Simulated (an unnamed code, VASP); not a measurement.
# Cross-check of AgBr between VASP and the unnamed code

Aim: how closely do two programs agree when they are given the same cell, functional and k mesh? The cell comes out of the VASP series on this material, whose earlier steps may have relaxed, scaled or displaced it; both programs get it as it stands.

Program: the unnamed code. Level of theory: plane waves, with VASP 6.6.1 beside it; band structure at LDA, single point at LDA and band structure at LDA, spin-orbit coupling. Results are calculated unless marked as measured.

**1. The structure**

The structure is cubic, space group F-43m (No. 216). The conventional cell has a = 6.240 Å, b = 6.240 Å, c = 6.240 Å, α = 90.00°, β = 90.00°, γ = 90.00°. Nearest to Ag lie 4 Br at 2.70 Å. Br has 4 Ag at 2.70 Å nearest. Farther neighbours and most contacts between anions are not listed.

**2. VASP: band structure, LDA**

The same path points are solved in both programs, so levels can be compared one by one.

Lines of VASP's logs that name or quote its potential files are left out.

The input, INCAR:

```
SYSTEM = AgBr
PREC = Accurate
ENCUT = 400
EDIFF = 1E-06
NELM = 100
ISMEAR = 0
SIGMA = 0.02
LREAL = .FALSE.
ALGO = Normal
GGA = CA
NBANDS = 21
LASPH = .TRUE.
LORBIT = 11
LWAVE = .FALSE.
LCHARG = .FALSE.
KPAR = 4
ISIF = 2
```

The input, POSCAR:

```
AgBr
1.0
    0.0000000000      3.1198960000      3.1198960000
    3.1198960000      0.0000000000      3.1198960000
    3.1198960000      3.1198960000      0.0000000000
Ag Br
1 1
Direct
    0.0000000000      0.0000000000      0.0000000000
    0.7500000000      0.7500000000      0.7500000000
```

The input, KPOINTS:

```
Automatic mesh
0
Gamma
12 12 12
0 0 0
```

The input, KPOINTS_OPT:

```
Line mode
24
Line-mode
Reciprocal
  0.00000000   0.00000000   0.00000000 GAMMA
  0.50000000   0.00000000   0.50000000 X

  0.50000000   0.00000000   0.50000000 X
  0.50000000   0.25000000   0.75000000 W

  0.50000000   0.25000000   0.75000000 W
  0.37500000   0.37500000   0.75000000 K

  0.37500000   0.37500000   0.75000000 K
  0.00000000   0.00000000   0.00000000 GAMMA

  0.00000000   0.00000000   0.00000000 GAMMA
  0.50000000   0.50000000   0.50000000 L

  0.50000000   0.50000000   0.50000000 L
  0.62500000   0.25000000   0.62500000 U

  0.62500000   0.25000000   0.62500000 U
  0.50000000   0.25000000   0.75000000 W

  0.50000000   0.25000000   0.75000000 W
  0.50000000   0.50000000   0.50000000 L

  0.50000000   0.50000000   0.50000000 L
  0.37500000   0.37500000   0.75000000 K

  0.62500000   0.25000000   0.62500000 U
  0.50000000   0.00000000   0.50000000 X
```

PAW data sets: Ag and Br (LDA family, release 64).

The run is started by

```
> mpirun -np 4 vasp_std
```

Numbers of over 12 decimals in the logs are rounded to 6 here.

Log:

```text
[banner, memory and clock lines left out]
running    4 mpi-ranks, on    1 nodes
 distrk:  each k-point on    1 cores,    4 groups
 distr:  one band on    1 cores,    1 groups

 POSCAR found type information on POSCAR AgBr
 POSCAR found :  2 types and       2 ions
 LDA part: xc-table for (Slater(with rela. corr.)+CA(PZ))
 , standard interpolation
 POSCAR, INCAR and KPOINTS ok, starting setup
 FFT: planning ... GRIDC
 FFT: planning ... GRID_SOFT
 FFT: planning ... GRID
 WAVECAR not read
 entering main loop
       N       E                     dE             d eps       ncg     rms          rms(c)
DAV:   1     0.833927736580E+02    0.83393E+02   -0.66665E+03  3192   0.590E+02
DAV:   2    -0.288287537405E+01   -0.86276E+02   -0.79816E+02  3473   0.157E+02
DAV:   3    -0.636390477790E+01   -0.34810E+01   -0.34583E+01  3605   0.314E+01
DAV:   4    -0.638923718239E+01   -0.25332E-01   -0.25329E-01  3394   0.289E+00
DAV:   5    -0.638955173698E+01   -0.31455E-03   -0.31455E-03  3659   0.325E-01    0.516E+00
DAV:   6    -0.628776180832E+01    0.10179E+00   -0.13290E-01  3327   0.477E+00    0.375E+00
DAV:   7    -0.628107697569E+01    0.66848E-02   -0.30617E-02  3589   0.907E-01    0.153E+00
DAV:   8    -0.627943092663E+01    0.16460E-02   -0.20925E-03  3484   0.333E-01    0.195E-01
DAV:   9    -0.627935543812E+01    0.75489E-04   -0.23219E-04  3537   0.150E-01    0.355E-02
DAV:  10    -0.627936068026E+01   -0.52421E-05   -0.95388E-06  3512   0.343E-02    0.147E-02
DAV:  11    -0.627936408610E+01   -0.34058E-05   -0.44846E-06  3460   0.111E-02    0.411E-03
DAV:  12    -0.627936394558E+01    0.14052E-06   -0.17792E-07  2110   0.354E-03
   1 F= -.62793639E+01 E0= -.62793639E+01  d E =-.204911E-40
 Start KPOINTS_OPT (optional k-point list driver)
k-point batch [1-72\240]
       N       E                     dE             ncg
DAV:   1     0.310970229967E+04   -0.28127E+05     3088
DAV:   2    -0.321267436554E+04   -0.63224E+04     3490
DAV:   3    -0.346535170302E+04   -0.25268E+03     3618
DAV:   4    -0.346722725618E+04   -0.18756E+01     3510
DAV:   5    -0.346725260862E+04   -0.25352E-01     3713
DAV:   6    -0.346725316746E+04   -0.55883E-03     3570
DAV:   7    -0.346725318182E+04   -0.14362E-04     3659
DAV:   8    -0.346725318219E+04   -0.37300E-06     2575
[...]
k-point batch [217-240\240]
       N       E                     dE             ncg
DAV:   1     0.244545656652E+05   -0.11508E+05     1056
DAV:   2     0.224259982476E+05   -0.20286E+04     1144
DAV:   3     0.223496159915E+05   -0.76382E+02     1211
DAV:   4     0.223490500280E+05   -0.56596E+00     1153
DAV:   5     0.223490423400E+05   -0.76880E-02     1224
DAV:   6     0.223490421719E+05   -0.16811E-03     1168
DAV:   7     0.223490421676E+05   -0.43143E-05     1179
DAV:   8     0.223490421674E+05   -0.12137E-06      880
```

From OUTCAR (step 2):

```text
ion  position               nearest neighbor table
   1  0.000  0.000  0.000-   2 2.70   2 2.70   2 2.70   2 2.70
   2  0.750  0.750  0.750-   1 2.70   1 2.70   1 2.70   1 2.70

  LATTYP: Found a face centered cubic cell.
 ALAT       =     6.2397920000

 Subroutine GETGRP returns: Found 24 space group operations
 (whereof 24 operations were pure point group operations)

The static configuration has the point symmetry T_d .

 Found     72 irreducible k-points:

   k-points           NKPTS =     72   k-points in BZ     NKDIM =     72   number of bands    NBANDS=     21

   dimension x,y,z NGX =    30 NGY =   30 NGZ =   30
   dimension x,y,z NGXF=    60 NGYF=   60 NGZF=   60

   ENCUT  =  400.0 eV  29.40 Ry    5.42 a.u.   7.20  7.20  7.20*2*pi/ulx,y,z

   NELECT =      18.0000    total number of electrons

 k-points in reciprocal lattice and weights: Automatic mesh
   0.00000000  0.00000000  0.00000000       0.001
   0.08333333  0.00000000  0.00000000       0.005
   0.16666667  0.00000000  0.00000000       0.005
   0.25000000  0.00000000  0.00000000       0.005
   0.33333333  0.00000000  0.00000000       0.005
   0.41666667  0.00000000  0.00000000       0.005
   0.50000000  0.00000000  0.00000000       0.002
   0.08333333  0.08333333  0.00000000       0.003
   0.16666667  0.08333333  0.00000000       0.014
[...]
-0.33333333  0.50000000  0.16666667       0.007
  -0.25000000  0.50000000  0.25000000       0.003

 average (electrostatic) potential at core
       1 -76.1352       2 -70.1136

 E-fermi :   1.4010

 k-point     1 :       0.0000    0.0000    0.0000
  band No.  band energies     occupation
    ...
      5      -1.2432      2.00000
      6      -1.2432      2.00000
      7       1.2189      2.00000
      8       1.2189      2.00000
      9       1.2189      2.00000
     10       2.0315      0.00000
     11       8.2798      0.00000
     12       8.2798      0.00000
     13       8.2798      0.00000
     14      12.0540      0.00000
    ...

 k-point     2 :       0.0833    0.0000    0.0000
  band No.  band energies     occupation
    ...
      5      -1.2455      2.00000
      6      -1.2455      2.00000
      7       0.8999      2.00000
      8       1.1790      2.00000
      9       1.1790      2.00000
     10       2.3812      0.00000
     11       8.0659      0.00000
     12       8.3519      0.00000
     13       8.3519      0.00000
     14      12.4177      0.00000
    ...

 k-point     3 :       0.1667    0.0000    0.0000
  band No.  band energies     occupation
    ...
      5      -1.2484      2.00000
      6      -1.2484      2.00000
      7       0.3756      2.00000
      8       1.0698      2.00000
      9       1.0698      2.00000
     10       2.9754      0.00000
     11       7.6792      0.00000
     12       8.5237      0.00000
     13       8.5237      0.00000
     14      12.1027      0.00000
    ...

  Total       -1.3815859     -1.3815859     -1.3815859      0.0000000      0.0000000     -0.0000000
  in kB      -36.4450141    -36.4450141    -36.4450141      0.0000000      0.0000000     -0.0000000
  external PRESSURE =     -36.4450141 kB  Pullay stress =       0.0000000 kB

  energy-cutoff  :      400.00
  volume of cell :       60.74
      direct lattice vectors                 reciprocal lattice vectors
     0.000000000  3.119896000  3.119896000    -0.160261752  0.160261752  0.160261752
     3.119896000  0.000000000  3.119896000     0.160261752 -0.160261752  0.160261752
     3.119896000  3.119896000  0.000000000     0.160261752  0.160261752 -0.160261752

 POSITION                                       TOTAL-FORCE (eV/Angst)
 -----------------------------------------------------------------------------------
      0.00000      0.00000      0.00000        -0.000000     -0.000000     -0.000000
      4.67984      4.67984      4.67984         0.000000      0.000000      0.000000
 -----------------------------------------------------------------------------------
    total drift:                               -0.000000     -0.000000     -0.000000

  FREE ENERGIE OF THE ION-ELECTRON SYSTEM (eV)
  ---------------------------------------------------
  free  energy   TOTEN  =        -6.2793639456 eV

  energy  without entropy=       -6.2793639456  energy(sigma->0) =       -6.27936395

 total charge
# of ion       s       p       d       tot
------------------------------------------
    1        0.265   0.191   9.318   9.775
    2        1.607   3.177   0.030   4.815
--------------------------------------------------
tot          1.873   3.368   9.348  14.589

[... 3 further parts left out ...]
```

The run ends at a pressure of -3.64 GPa.

**3. The unnamed code: band structure, LDA**

The unnamed code runs on its default PAW (the set named soft_2) files.

The same cell, functional (in two slightly different forms), mesh and smearing now go to the unnamed code, which takes its cutoff from its data sets.

The input, input.yaml:

```yaml
crystal:
  lattice:
    - [0.0, 3.119896, 3.119896]
    - [3.119896, 0.0, 3.119896]
    - [3.119896, 3.119896, 0.0]
  atoms:
    - { symbol: Ag, position: [0.0, 0.0, 0.0] }
    - { symbol: Br, position: [0.75, 0.75, 0.75] }
hamiltonian:
  xc: lda
  pseudopotentials: { kind: paw }
kpoints:
  mp_grid: { grid: [12, 12, 12] }
  band_path:
    path:
      - [0.0, 0.0, 0.0]
      - [0.17391, 0.0, 0.17391]
      - [0.34783, 0.0, 0.34783]
      - [0.5, 0.0, 0.5]
      - [0.5, 0.08696, 0.58696]
      - [0.5, 0.18478, 0.68478]
      - [0.49457, 0.25543, 0.75]
      - [0.45109, 0.29891, 0.75]
      - [0.40761, 0.34239, 0.75]
      - [0.34239, 0.34239, 0.68478]
      - [0.21196, 0.21196, 0.42391]
      - [0.08152, 0.08152, 0.16304]
      - [0.04348, 0.04348, 0.04348]
      - [0.23913, 0.23913, 0.23913]
      - [0.41304, 0.41304, 0.41304]
      - [0.5163, 0.46739, 0.5163]
      - [0.55978, 0.38043, 0.55978]
      - [0.6087, 0.28261, 0.6087]
      - [0.60326, 0.25, 0.64674]
      - [0.55978, 0.25, 0.69022]
      - [0.5163, 0.25, 0.7337]
      - [0.5, 0.30435, 0.69565]
      - [0.5, 0.3913, 0.6087]
      - [0.5, 0.47826, 0.52174]
      - [0.47283, 0.47283, 0.55435]
      - [0.42391, 0.42391, 0.65217]
      - [0.38043, 0.38043, 0.73913]
      - [0.59239, 0.18478, 0.59239]
      - [0.54891, 0.09783, 0.54891]
      - [0.5, 0.0, 0.5]
    npoints: 1
scf:
  occupations: { method: gaussian, width: 0.02 }
  n_extra_bands: 7
output:
  forces: true
  stress: true
  eigenvalues: true
  write_density: true
  write_potential: true
  elf: true
  volumetric_format: npy
```

The run is started by

```
> dft run input.yaml --threads 2 --pin off --max-ram 4608MiB --backend cpu --events-out ev --progress --plain --runs-dir out
```

Log:

```text
scf.n_extra_bands = 7 over 13 filled bands (N_el = 26.0): the run solves 20 bands
Engine: dft, aarch64-unknown-linux-gnu
Pseudopotentials: kind: paw
Pseudopotential: Ag, paw, valence charge 19, recommended cutoff 420 eV (normal), Ag.paw
Pseudopotential: Br, paw, valence charge 7, recommended cutoff 420 eV (normal), Br.paw
Functional definition: SPW92
  exchange = slater_x
  correlation = pw_c
Crystal: 2 atoms, lattice volume = 60.737 Å³
Basis set: ecut = 420 eV, 1243 PW (Γ)
Bands: 20, of which v1, the nominal top of the filled ones, is band 13 counted from 1 (12 counted from 0)
Symmetry: 24 space group operations
Space group: F-43m (ITA 216), of the structure as read, at distance tolerance 3.9e-5 Å
k-points: 72 of 1728 (time reversal used)
Non-local potential: Ag, projectors of the file, l = 0: 3, l = 1: 2, l = 2: 2, l = 3: 1
Non-local potential: Br, projectors of the file, l = 0: 2, l = 1: 2, l = 2: 2
PAW form: soft (Blöchl's): semilocal exchange-correlation on the pseudo side does not see the compensation charge
PAW frozen core: Ag, regenerated for the run's functional, and the local potential with it (the file was generated under x = pbe(κ = 0.804, μ = 0.219515), c = pbe(β = 0.066725))
PAW frozen core: Br, regenerated for the run's functional, and the local potential with it (the file was generated under x = pbe(κ = 0.804, μ = 0.219515), c = pbe(β = 0.066725))
PAW one-centre angular grid: Ag, 590 points (default); XC on 64 Gauss nodes
PAW one-centre angular grid: Br, 110 points (default); XC on 64 Gauss nodes
Initial density: superposition of atomic densities (neutral atoms: chi_scale 0, normalization atom), corrected by the library's trained network
Initial wavefunctions: pseudopotential atomic-orbital guess
Functional: x = slater, c = lda
SCF iter   1: F=—  HF=-10152.346052 eV  |F-HF|=—  |Δ(HF+E_count)|=         —  Δρ=7.95e-3  dr2=3.40e-2  ethr=1.77e-3  ⟨swp⟩=5.4  Hψ=7011  notcnv=0
preconditioner: auto → none  [insulator: Δε(μ)=0.676 eV  Ē_g=12.316 eV  σ=0.020 eV  W_gap=1.00  n_scr=14 (ndim 8)  ℏωp=20.2 eV  f_vac=0.194  D(μ)=0.00/eV (n_scr^D=0)  ε∞_Penn≈3.7]
SCF iter   2: F=—  HF=-10152.339987 eV  |F-HF|=—  |Δ(HF+E_count)|=   6.06e-3  Δρ=3.96e-3  dr2=6.35e-3  ethr=1.31e-4  ⟨swp⟩=2.5  Hψ=3078  notcnv=0  defer=173
SCF iter   3: F=—  HF=-10152.338268 eV  |F-HF|=—  |Δ(HF+E_count)|=   1.72e-3  Δρ=1.63e-3  dr2=8.31e-4  ethr=2.44e-5  ⟨swp⟩=2.7  Hψ=2385  notcnv=0  defer=173
SCF iter   4: F=—  HF=-10152.338092 eV  |F-HF|=—  |Δ(HF+E_count)|=   1.77e-4  Δρ=4.66e-4  dr2=9.67e-5  ethr=3.20e-6  ⟨swp⟩=2.4  Hψ=1758  notcnv=0  defer=173
SCF iter   5: F=—  HF=-10152.338065 eV  |F-HF|=—  |Δ(HF+E_count)|=   2.70e-5  Δρ=5.19e-5  dr2=9.24e-7  ethr=3.72e-7  ⟨swp⟩=1.6  Hψ=1627  notcnv=0  defer=173
SCF iter   6: F=-10152.338065 eV  HF=-10152.338065 eV  |F-HF|=9.80e-9  |Δ(HF+E_count)|=   6.85e-9  Δρ=9.18e-6  dr2=3.39e-8  ethr=3.85e-10  ⟨swp⟩=14.2  Hψ=10874  notcnv=0
SCF 1 converged in 6 iterations: F = -10152.338065 eV  dr2 = 3.39e-8
  greatest PAW one-centre occupation: 1.002 electrons in one spin orbital (limit 2), on the Ag atom at site 0 (counted from 0), in its partial waves of l = 0
NSCF: frozen V_eff on 30 k-points
SCF converged after 6 iterations
Free energy (F): -10152.338065 eV
Harris-Foulkes:  -10152.338065 eV  (|F-HF|=9.80e-9)
Internal energy: -10152.338065 eV  (E = F + TS)
E sigma→0 (E₀):  -10152.338065 eV
Fermi energy:    5.028233 eV
--- Per-component energies (eV) ---
  E_band       = -448.670152
  E_kinetic    = 660.844570
  E_local      = -3862.984509  (includes V_loc(G=0)·N_el)
  E_nonlocal   = 161.130494
  E_hartree    = 1679.091654
  E_xc         = -442.209673
  E_vxc        = -336.040354  (∫ρ·V_xc dr)
  E_paw        = -5933.996033  (= ΣΔE_a)
  E_vpaw       = -429.814487  (= ΣTr[D̂ρ^β])
  E_aug_tail   = 0.000258  (compensation charges beyond the density's cutoff)
  E_ewald      = -2415.146144
  E_core_change = 0.931319  (= ΣΔE_core)
  E_smearing   = -0.000000  (= −TS)
  E_closure    = 0.000000  (closes the sum)
  Σ components = -10152.338065   (vs F -10152.338065, Δ=0.00e0)
--- Forces (eV/Å), atoms counted from 1 ---
  atom   1  Ag    -0.00000000     0.00000000    -0.00000000
  atom   2  Br     0.00000000    -0.00000000     0.00000000
  max |Σ_I F_I| component: 1.83e-16 eV/Å
--- Stress (GPa, compression-positive) ---
       -3.546497       0.000000      -0.000000
       -0.000000      -3.546497       0.000000
       -0.000000       0.000000      -3.546497
  P = ⅓ Tr σ = -3.5465 GPa (-35.465 kbar)
--- Band table (eV; the first three rows and the last of 72) ---
  k-point 0: bands = [... 9 lower, 2.1842, 4.6346, 4.6346, 4.6346, 5.4213, 11.7042, 11.7042, 11.7042, ... 3 higher]
  k-point 1: bands = [... 9 lower, 2.1821, 4.3131, 4.5949, 4.5949, 5.7745, 11.4869, 11.7762, 11.7762, ... 3 higher]
  k-point 2: bands = [... 9 lower, 2.1792, 3.7903, 4.4860, 4.4860, 6.3695, 11.0954, 11.9480, 11.9480, ... 3 higher]
  k-point 71: bands = [... 9 lower, 2.3948, 2.4786, 2.7181, 3.4019, 9.7014, 10.2598, 11.5740, 12.5308, ... 3 higher]
```

It took 6.9 s on 2 threads of Arm Neoverse V1, shared host; peak memory 0.38 GiB; 14 s of CPU time.

**4. Side by side**

Known differences besides the PAW data sets themselves: the two LDA forms differ slightly; the data sets hold 26 valence electrons in the unnamed code (default PAW (the set named soft_2) files) and 18 in VASP; the cutoff is 420 eV in the unnamed code and 400 eV in VASP; the unnamed code makes its cores anew for this functional, VASP keeps those of its LDA data sets. Total energies have different zeros and are not compared.

The two programs side by side:

```tsv
quantity	unnamed code	VASP	difference
pressure (GPa)	-3.55	-3.64	+0.10
gap over the path points (eV)	0.787	0.813	-0.026
```

Levels at points of the path, from each program's valence-band top (eV; 4 filled, then empty):

```tsv
k (reciprocal lattice)	unnamed code	VASP
0.000 0.000 0.000	-2.45 0.00 0.00 0.00 0.79 7.07 7.07	-2.46 0.00 0.00 0.00 0.81 7.06 7.06
0.174 0.000 0.174	-2.42 -0.80 -0.40 -0.40 2.13 5.99 7.62	-2.43 -0.80 -0.40 -0.40 2.16 5.99 7.61
0.348 0.000 0.348	-2.36 -1.60 -1.17 -1.17 3.72 4.90 8.05	-2.37 -1.60 -1.18 -1.18 3.73 4.91 8.05
0.500 0.000 0.500	-2.33 -2.04 -1.52 -1.52 4.08 4.69 8.23	-2.34 -2.04 -1.52 -1.52 4.08 4.71 8.23
0.500 0.087 0.587	-2.35 -2.15 -1.60 -1.41 4.36 4.78 8.14	-2.37 -2.15 -1.61 -1.42 4.36 4.80 8.15
0.500 0.185 0.685	-2.23 -2.23 -1.82 -1.26 5.00 5.19 7.53	-2.24 -2.24 -1.83 -1.27 5.03 5.19 7.53
0.495 0.255 0.750	-2.24 -2.16 -1.91 -1.23 5.07 5.62 6.94	-2.25 -2.17 -1.92 -1.24 5.09 5.62 6.95
0.451 0.299 0.750	-2.30 -2.19 -1.78 -1.22 4.92 5.42 7.27	-2.31 -2.20 -1.79 -1.23 4.95 5.42 7.27
0.408 0.342 0.750	-2.38 -2.21 -1.63 -1.20 4.64 5.30 7.71	-2.39 -2.22 -1.64 -1.20 4.66 5.30 7.71
0.342 0.342 0.685	-2.42 -2.14 -1.59 -1.04 4.53 5.55 7.43	-2.44 -2.15 -1.60 -1.04 4.54 5.56 7.44
```

Among the levels compared (up to four filled and three empty ones at each point), filled levels agree within 12 meV and empty ones within 26 meV. The unnamed code's pressure holds a Pulay correction of 0.02 GPa; VASP's holds none.

**5. The unnamed code: single point, LDA**

A single point gives forces, pressure and levels at one fixed geometry, so differences don't come from the geometry; what else differs is listed under the comparison.

The cell comes out of the VASP series on this material, whose earlier steps may have relaxed, scaled or displaced it; both programs get it as it stands.

input.yaml, the sections that differ from step 3:

```yaml
kpoints:
  mp_grid: { grid: [8, 8, 8] }
scf:
  occupations: { method: gaussian, width: 0.02 }
  n_extra_bands: 4
output:
  forces: true
  stress: true
  eigenvalues: true
# crystal, hamiltonian: as in step 3
```

Log:

```text
[...]
Crystal: 2 atoms, lattice volume = 60.737 Å³
Basis set: ecut = 420 eV, 1243 PW (Γ)
Bands: 17, of which v1, the nominal top of the filled ones, is band 13 counted from 1 (12 counted from 0)
Symmetry: 24 space group operations
[...]
k-points: 29 of 512 (time reversal used)
[...]
P = ⅓ Tr σ = -3.5447 GPa (-35.447 kbar)
--- Band table (eV; the first three rows and the last of 29) ---
  k-point 0: bands = [... 9 lower, 2.1844, 4.6349, 4.6349, 4.6349, 5.4214, 11.7043, 11.7043, 11.7043]
  k-point 1: bands = [... 9 lower, 2.1805, 4.0572, 4.5480, 4.5480, 6.0649, 11.2881, 11.8559, 11.8559]
  k-point 2: bands = [... 9 lower, 2.1837, 3.2622, 4.3351, 4.3351, 6.9468, 10.8549, 12.1036, 12.1036]
  k-point 28: bands = [... 9 lower, 2.3950, 2.4788, 2.7183, 3.4021, 9.7015, 10.2599, 11.5741, 12.5309]
[key lines of the parts left out:]
SCF converged after 6 iterations
Free energy (F): -10152.337933 eV
Fermi energy:    5.028410 eV
```

Run time: 1.8 s. Hardware: 2 threads; peak memory 0.31 GiB.

The run ends at a pressure of -3.54 GPa.

(Part 1 of 2 ends here.)

[Lines on the potential files, build, host, timing and source positions are cut from VASP's logs without a mark.]

[Logs are printed without paths, hosts, clocks, repeated set-up lines and the standing remarks that a program may print on its own settings, such as how far it seeks lower states.]

[Hosts, paths, dates, database ids (printed as entryN), source tags and the programs' standing remarks are cut or masked in the printed files.]
